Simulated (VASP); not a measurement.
# CsK3 (Pm-3m) in VASP: single point with PBEsol

Aim: the single point of CsK3 with PBEsol.

Program: VASP 6.6.1. These are calculated values, not measurements. Logs are shortened: lines on timing, memory, paths and dates and some standing lists are left out, and cuts for length are marked.

## 1. The cell of the first run

It takes space group Pm-3m (No. 221, cubic). The conventional cell has a = 6.845 Å, b = 6.845 Å, c = 6.845 Å, α = 90.00°, β = 90.00°, γ = 90.00°.

## 2. Single point, PBEsol

Input file INCAR:

```
  PREC = Accurate
  ENCUT = 500
  EDIFF = 1E-6
  ISMEAR = -1
  SIGMA = 0.02
  LREAL = F
  LASPH = T
  NELM = 120
  ALGO = Normal
  ISIF = 2
  LWAVE = F
  LCHARG = F
  GGA = PS
  NBANDS = 26
  GGA_COMPAT = F
```

Input file KPOINTS:

```
regular mesh
0
Gamma
  3 3 3
```

Input file POSCAR:

```
CsK3
1.0
    6.8450131352      0.0000000000      0.0000000000
    0.0000000000      6.8450131352      0.0000000000
    0.0000000000      0.0000000000      6.8450131352
K Cs
3 1
Direct
    0.0000000000      0.5000000000      0.5000000000
    0.5000000000      0.0000000000      0.5000000000
    0.5000000000      0.5000000000      0.0000000000
    0.0000000000      0.0000000000      0.0000000000
```

Potentials or basis: VASP PAW PBE potentials, release 64 (K_sv, Cs_sv).

On the command line:

```bash
$ cat potpaw_PBE.64/K_sv/POTCAR potpaw_PBE.64/Cs_sv/POTCAR > POTCAR
$ mpirun -np 1 vasp_std > vasp.out
```

OUTCAR:

```text
PREC = Accurate
   ENCUT = 500
   EDIFF = 1E-6
   ISMEAR = -1
   LREAL = F
   LASPH = T
   NELM = 120
   ISIF = 2
   GGA = PS

 ion  position               nearest neighbor table
   1  0.000  0.500  0.500-
   2  0.500  0.000  0.500-
   3  0.500  0.500  0.000-
   4  0.000  0.000  0.000-

  LATTYP: Found a simple cubic cell.
 ALAT       =     6.8450131352

  Lattice vectors:

 A1 = (   6.8450131352,   0.0000000000,   0.0000000000)
 A2 = (   0.0000000000,   6.8450131352,   0.0000000000)
 A3 = (   0.0000000000,   0.0000000000,   6.8450131352)

Analysis of symmetry for initial positions (statically):
=====================================================================
 Subroutine PRICEL returns:
 Original cell was already a primitive cell.

 Routine SETGRP: Setting up the symmetry group for a
 simple cubic supercell.

 Subroutine GETGRP returns: Found 48 space group operations
 (whereof 48 operations were pure point group operations)
 out of a pool of 48 trial point group operations.

The static configuration has the point symmetry O_h .

Analysis of symmetry for dynamics (positions and initial velocities):
=====================================================================
 Subroutine PRICEL returns:
 Original cell was already a primitive cell.

 Routine SETGRP: Setting up the symmetry group for a
 simple cubic supercell.

 Subroutine GETGRP returns: Found 48 space group operations
 (whereof 48 operations were pure point group operations)
 out of a pool of 48 trial point group operations.

The dynamic configuration has the point symmetry O_h .

 Subroutine INISYM returns: Found 48 space group operations
 (whereof 48 operations are pure point group operations),
 and found     1 'primitive' translations

----------------------------------------------------------------------------------------

                                     Primitive cell

  volume of cell :     320.7176

  direct lattice vectors                    reciprocal lattice vectors
     6.845013135  0.000000000  0.000000000     0.146091758  0.000000000  0.000000000
     0.000000000  6.845013135  0.000000000     0.000000000  0.146091758  0.000000000
     0.000000000  0.000000000  6.845013135     0.000000000  0.000000000  0.146091758

  length of vectors
     6.845013135  6.845013135  6.845013135     0.146091758  0.146091758  0.146091758

  position of ions in fractional coordinates (direct lattice)
     0.000000000  0.500000000  0.500000000
     0.500000000  0.000000000  0.500000000
     0.500000000  0.500000000  0.000000000
     0.000000000  0.000000000  0.000000000

  ion indices of the primitive-cell ions
   primitive index   ion index
                 1           1
                 2           2
                 3           3
                 4           4

----------------------------------------------------------------------------------------

 KPOINTS: regular mesh

Automatic generation of k-mesh.
 Grid dimensions read from file:
 generate k-points for:    3    3    3

 Generating k-lattice:

  Cartesian coordinates                     Fractional coordinates (reciprocal lattice)
     0.048697253  0.000000000  0.000000000     0.333333333  0.000000000  0.000000000
     0.000000000  0.048697253  0.000000000     0.000000000  0.333333333  0.000000000
     0.000000000  0.000000000  0.048697253     0.000000000  0.000000000  0.333333333

  Length of vectors
     0.048697253  0.048697253  0.048697253

  Shift w.r.t. Gamma in fractional coordinates (k-lattice)
     0.000000000  0.000000000  0.000000000

 Subroutine IBZKPT returns following result:
 ===========================================

 Found      4 irreducible k-points:

 Following reciprocal coordinates:
            Coordinates               Weight
  0.000000  0.000000  0.000000      1.000000
  0.333333  0.000000  0.000000      6.000000
  0.333333  0.333333  0.000000     12.000000
  0.333333  0.333333  0.333333      8.000000
   k-points           NKPTS =      4   k-points in BZ     NKDIM =      4   number of bands    NBANDS=     26
   number of dos      NEDOS =    301   number of ions     NIONS =      4
   total plane-waves  NPLWV = 125000
   dimension x,y,z NGX =    50 NGY =   50 NGZ =   50
   dimension x,y,z NGXF=   100 NGYF=  100 NGZF=  100
   ions per type =               3   1
   NGX,Y,Z   is equivalent  to a cutoff of  12.14, 12.14, 12.14 a.u.
   NGXF,Y,Z  is equivalent  to a cutoff of  24.29, 24.29, 24.29 a.u.
 SYSTEM =  unknown system
   PREC   = accura    normal or accurate (medium, high low for compatibility)
   ISTART =      0    job   : 0-new  1-cont  2-samecut
   ICHARG =      2    charge: 1-file 2-atom 10-const
   ISPIN  =      1    spin polarized calculation?
   LNONCOLLINEAR =      F non collinear calculations
   LSORBIT =      F    spin-orbit coupling
   LASPH  =      T    aspherical Exc in radial PAW
   ENCUT  =  500.0 eV  36.75 Ry    6.06 a.u.  12.48 12.48 12.48*2*pi/ulx,y,z
   NELM   =    120;   NELMIN=  2; NELMDL= -5     # of ELM steps
   EDIFF  = 0.1E-05   stopping-criterion for ELM
   LREAL  =      F    real-space projection
   EDIFFG = 0.1E-04   stopping-criterion for IOM
   NSW    =      0    number of steps for IOM
   IBRION =     -1    ionic relax: 0-MD 1-quasi-New 2-CG
   NFREE  =      0    steps in history (QN), initial steepest desc. (CG)
   ISIF   =      2    stress and relaxation
   ISYM   =      2    0-nonsym 1-usesym 2-fastsym
   POTIM  = 0.5000    time-step for ionic-motion
   TEBEG  =    0.0;   TEEND  =   0.0 temperature during run
   PSTRESS=    0.0 pullay stress
   NELECT =      36.0000    total number of electrons
   NUPDOWN=      -1.0000    fix difference up-down
   EMIN   =  10.00;   EMAX   =-10.00  energy-range for DOS
   EFERMI =   0.00;   METHOD = LEGACY
   ISMEAR =    -1;   SIGMA  =   0.02  broadening in eV -4-tet -1-fermi 0-gaus
   EFERMI_NEDOS =   21; number of points for ismear=-14 and -15
   IALGO  =     38    algorithm
   IMIX   =      4    mixing-type and parameters
     AMIX     =   0.40;   BMIX     =  1.00
     AMIX_MAG =   1.60;   BMIX_MAG =  1.00
  volume/ion in A,a.u.               =      80.18       541.08
  Fermi-wavevector in a.u.,A,eV,Ry     =   0.789711  1.492337  8.485179  0.623643
  Thomas-Fermi vector in A             =   1.894907
   LORBIT       =      0    0 simple, 1 ext, 2 COOP (PROOUT), +10 PAW based schemes
   GGA     = PS    functional components
   LHFCALC =     F    Hartree Fock is set to
   AEXX    =    0.0000 exact exchange contribution
   IVDW    =     0    specifies the selected vdW correction
   LEPSILON=     F    determine dielectric tensor
   LRPA    =     F    only Hartree local field effects (RPA)
 non-spin polarized calculation
  energy-cutoff  :      500.00
  volume of cell :      320.72
 maximum number of plane-waves:      8217
 NGX is ok and might be reduce to    50
   NGX = 25   NGY = 25   NGZ = 25

 number of electron      36.0000005 magnetization

 Free energy of the ion-electron system (eV)
  ---------------------------------------------------
  ext. energy  EPLUGINS =         0.00000000
  ---------------------------------------------------
  free energy    TOTEN  =        -4.18210547 eV

  energy without entropy =       -4.17164786  energy(sigma->0) =       -4.17687667

 E-fermi :   0.0335     XC(G=0):  -5.7472

 val. band max:        0.0110554366   @ k =   0.3333   0.3333   0.0000
 cond. band min:       0.2187277805   @ k =   0.3333   0.3333   0.3333
 fundamental gap:      0.2076723439
 Fermi energy:         0.0335134194

 k-point     1 :       0.0000    0.0000    0.0000
  band No.  band energies     occupation
      1     -31.9454      2.00000
      2     -31.9429      2.00000
      3     -31.9429      2.00000
      4     -23.5172      2.00000
      5     -15.5036      2.00000
      6     -15.5036      2.00000
      7     -15.5036      2.00000
      8     -15.4896      2.00000
      9     -15.4896      2.00000
     10     -15.4896      2.00000
     11     -15.4630      2.00000
     12     -15.4630      2.00000
     13     -15.4630      2.00000
     14     -10.3188      2.00000
     15     -10.3188      2.00000
     16     -10.3188      2.00000
     17      -1.9526      2.00000
     18       0.5740      0.00000
     19       0.5740      0.00000
     20       1.1878      0.00000
     21       1.5461      0.00000
     22       1.5461      0.00000
     23       1.5461      0.00000
     24       1.9397      0.00000
     25       1.9397      0.00000
     26       1.9397      0.00000

 k-point     2 :       0.3333    0.0000    0.0000
  band No.  band energies     occupation
      1     -31.9448      2.00000
      2     -31.9434      2.00000
      3     -31.9429      2.00000
      4     -23.5171      2.00000
      5     -15.4996      2.00000
      6     -15.4996      2.00000
      7     -15.4978      2.00000
      8     -15.4911      2.00000
      9     -15.4911      2.00000
     10     -15.4899      2.00000
     11     -15.4693      2.00000
     12     -15.4654      2.00000
     13     -15.4654      2.00000
     14     -10.3256      2.00000
     15     -10.3189      2.00000
     16     -10.3189      2.00000
     17      -1.5202      2.00000
     18      -0.3778      2.00000
     19       0.8587      0.00000
     20       1.3630      0.00000
     21       1.4191      0.00000
     22       1.4191      0.00000
     23       1.9997      0.00000
     24       1.9997      0.00000
     25       2.1864      0.00000
     26       2.6081      0.00000

 k-point     3 :       0.3333    0.3333    0.0000
  band No.  band energies     occupation
      1     -31.9444      2.00000
      2     -31.9435      2.00000
      3     -31.9432      2.00000
      4     -23.5171      2.00000
      5     -15.5040      2.00000
      6     -15.4957      2.00000
      7     -15.4946      2.00000
      8     -15.4940      2.00000
      9     -15.4915      2.00000
     10     -15.4817      2.00000
     11     -15.4797      2.00000
     12     -15.4688      2.00000
     13     -15.4599      2.00000
     14     -10.3251      2.00000
     15     -10.3244      2.00000
     16     -10.3190      2.00000
     17      -1.1139      2.00000
     18      -0.0738      1.99069
     19       0.0111      1.50905
     20       0.8393      0.00000
     21       1.5472      0.00000
     22       1.6279      0.00000
     23       1.7547      0.00000
     24       2.3392      0.00000
     25       2.4085      0.00000
     26       2.4115      0.00000

 k-point     4 :       0.3333    0.3333    0.3333
  band No.  band energies     occupation
      1     -31.9441      2.00000
      2     -31.9435      2.00000
      3     -31.9435      2.00000
      4     -23.5170      2.00000
      5     -15.5053      2.00000
      6     -15.5032      2.00000
      7     -15.5032      2.00000
      8     -15.4918      2.00000
      9     -15.4826      2.00000
     10     -15.4826      2.00000
     11     -15.4810      2.00000
     12     -15.4606      2.00000
     13     -15.4606      2.00000
     14     -10.3245      2.00000
     15     -10.3234      2.00000
     16     -10.3234      2.00000
     17      -0.7450      2.00000
     18       0.2187      0.00019
     19       0.2187      0.00019
     20       0.3436      0.00000
     21       1.0619      0.00000
     22       1.0619      0.00000
     23       1.3574      0.00000
     24       1.9082      0.00000
     25       2.8496      0.00000
     26       2.8531      0.00000

------------------------ aborting loop because EDIFF is reached ----------------------------------------

  FORCE on cell =-STRESS in cart. coord.  units (eV):
  Direction    XX          YY          ZZ          XY          YZ          ZX
  --------------------------------------------------------------------------------------
  -------------------------------------------------------------------------------------
  Total        0.0237378      0.0237378      0.0237378     -0.0000000     -0.0000000      0.0000000
  in kB        0.1185848      0.1185848      0.1185848     -0.0000000     -0.0000000      0.0000000
  external PRESSURE =       0.1185848 kB  Pullay stress =       0.0000000 kB

 VOLUME and BASIS-vectors are now :
 -----------------------------------------------------------------------------
  energy-cutoff  :      500.00
  volume of cell :      320.72
      direct lattice vectors                 reciprocal lattice vectors
     6.845013135  0.000000000  0.000000000     0.146091758  0.000000000  0.000000000
     0.000000000  6.845013135  0.000000000     0.000000000  0.146091758  0.000000000
     0.000000000  0.000000000  6.845013135     0.000000000  0.000000000  0.146091758

 POSITION                                       TOTAL-FORCE (eV/Angst)
 -----------------------------------------------------------------------------------
      0.00000      3.42251      3.42251         0.000000      0.000000      0.000000
      3.42251      0.00000      3.42251         0.000000      0.000000      0.000000
      3.42251      3.42251      0.00000         0.000000      0.000000      0.000000
      0.00000      0.00000      0.00000         0.000000      0.000000      0.000000
 -----------------------------------------------------------------------------------
    total drift:                                0.000000     -0.000000      0.000000

  FREE ENERGIE OF THE ION-ELECTRON SYSTEM (eV)
  ---------------------------------------------------
  free  energy   TOTEN  =        -4.1821054711 eV

  energy  without entropy=       -4.1716478629  energy(sigma->0) =       -4.17687667
```

It took 29 s on 1 thread of Intel Xeon 8481C, shared host; peak memory 0.34 GiB.

What came out:

```
Free energy            : -4.1821 eV
Pressure               : 0.0 GPa
Band gap on the k mesh : zero (bands 18 and 19 overlap by 0.56 eV)
```

Levels at points of the mesh, in eV from the Fermi level:
| k point | band 15 | band 16 | band 17 | band 18 | band 19 | band 20 |
| --- | --- | --- | --- | --- | --- | --- |
| (0.00, 0.00, 0.00) | -10.35 | -10.35 | -1.99 | 0.54 | 0.54 | 1.15 |

Caveat: the PAW data sets were made with another functional, which shifts forces and pressure a little; spin-orbit coupling is left out, which moves the levels of the heavy elements.

The gap in the log of VASP goes by the Fermi energy; the results here count the filled bands.